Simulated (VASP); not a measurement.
Level of theory: SCAN meta-GGA, VASP's PBE PAW potentials (set 64) (plane waves; VASP). For the first row: Numerical set-up: 520 eV cut-off, 8×8×8 Γ-centred mesh, Gaussian smearing of 0.050 eV, potentials Al P.

```csv
system,energy (eV/atom)
AlP (zinc blende),-9.8176
Al atom,-4.1430
P atom,-6.9632
```

Atoms are spin-polarised in a large box without symmetry, with the spin fixed by Hund's rule, and may not be in the lowest state of each functional; no zero-point energy is added.

Problem. What is the cohesive energy per atom of AlP?

Solution. The references average (1×(-4.1430) + 1×(-6.9632))/2 = -5.5531 eV, so the cohesive energy is -5.5531 − (-9.8176) = 4.265 eV/atom. Measured: 4.320 eV/atom at 0 K (as given by Daniel Mejia-Rodriguez et al., Physical Review B (2018), arXiv:1807.09216; static lattice: zero-point vibration energy added).
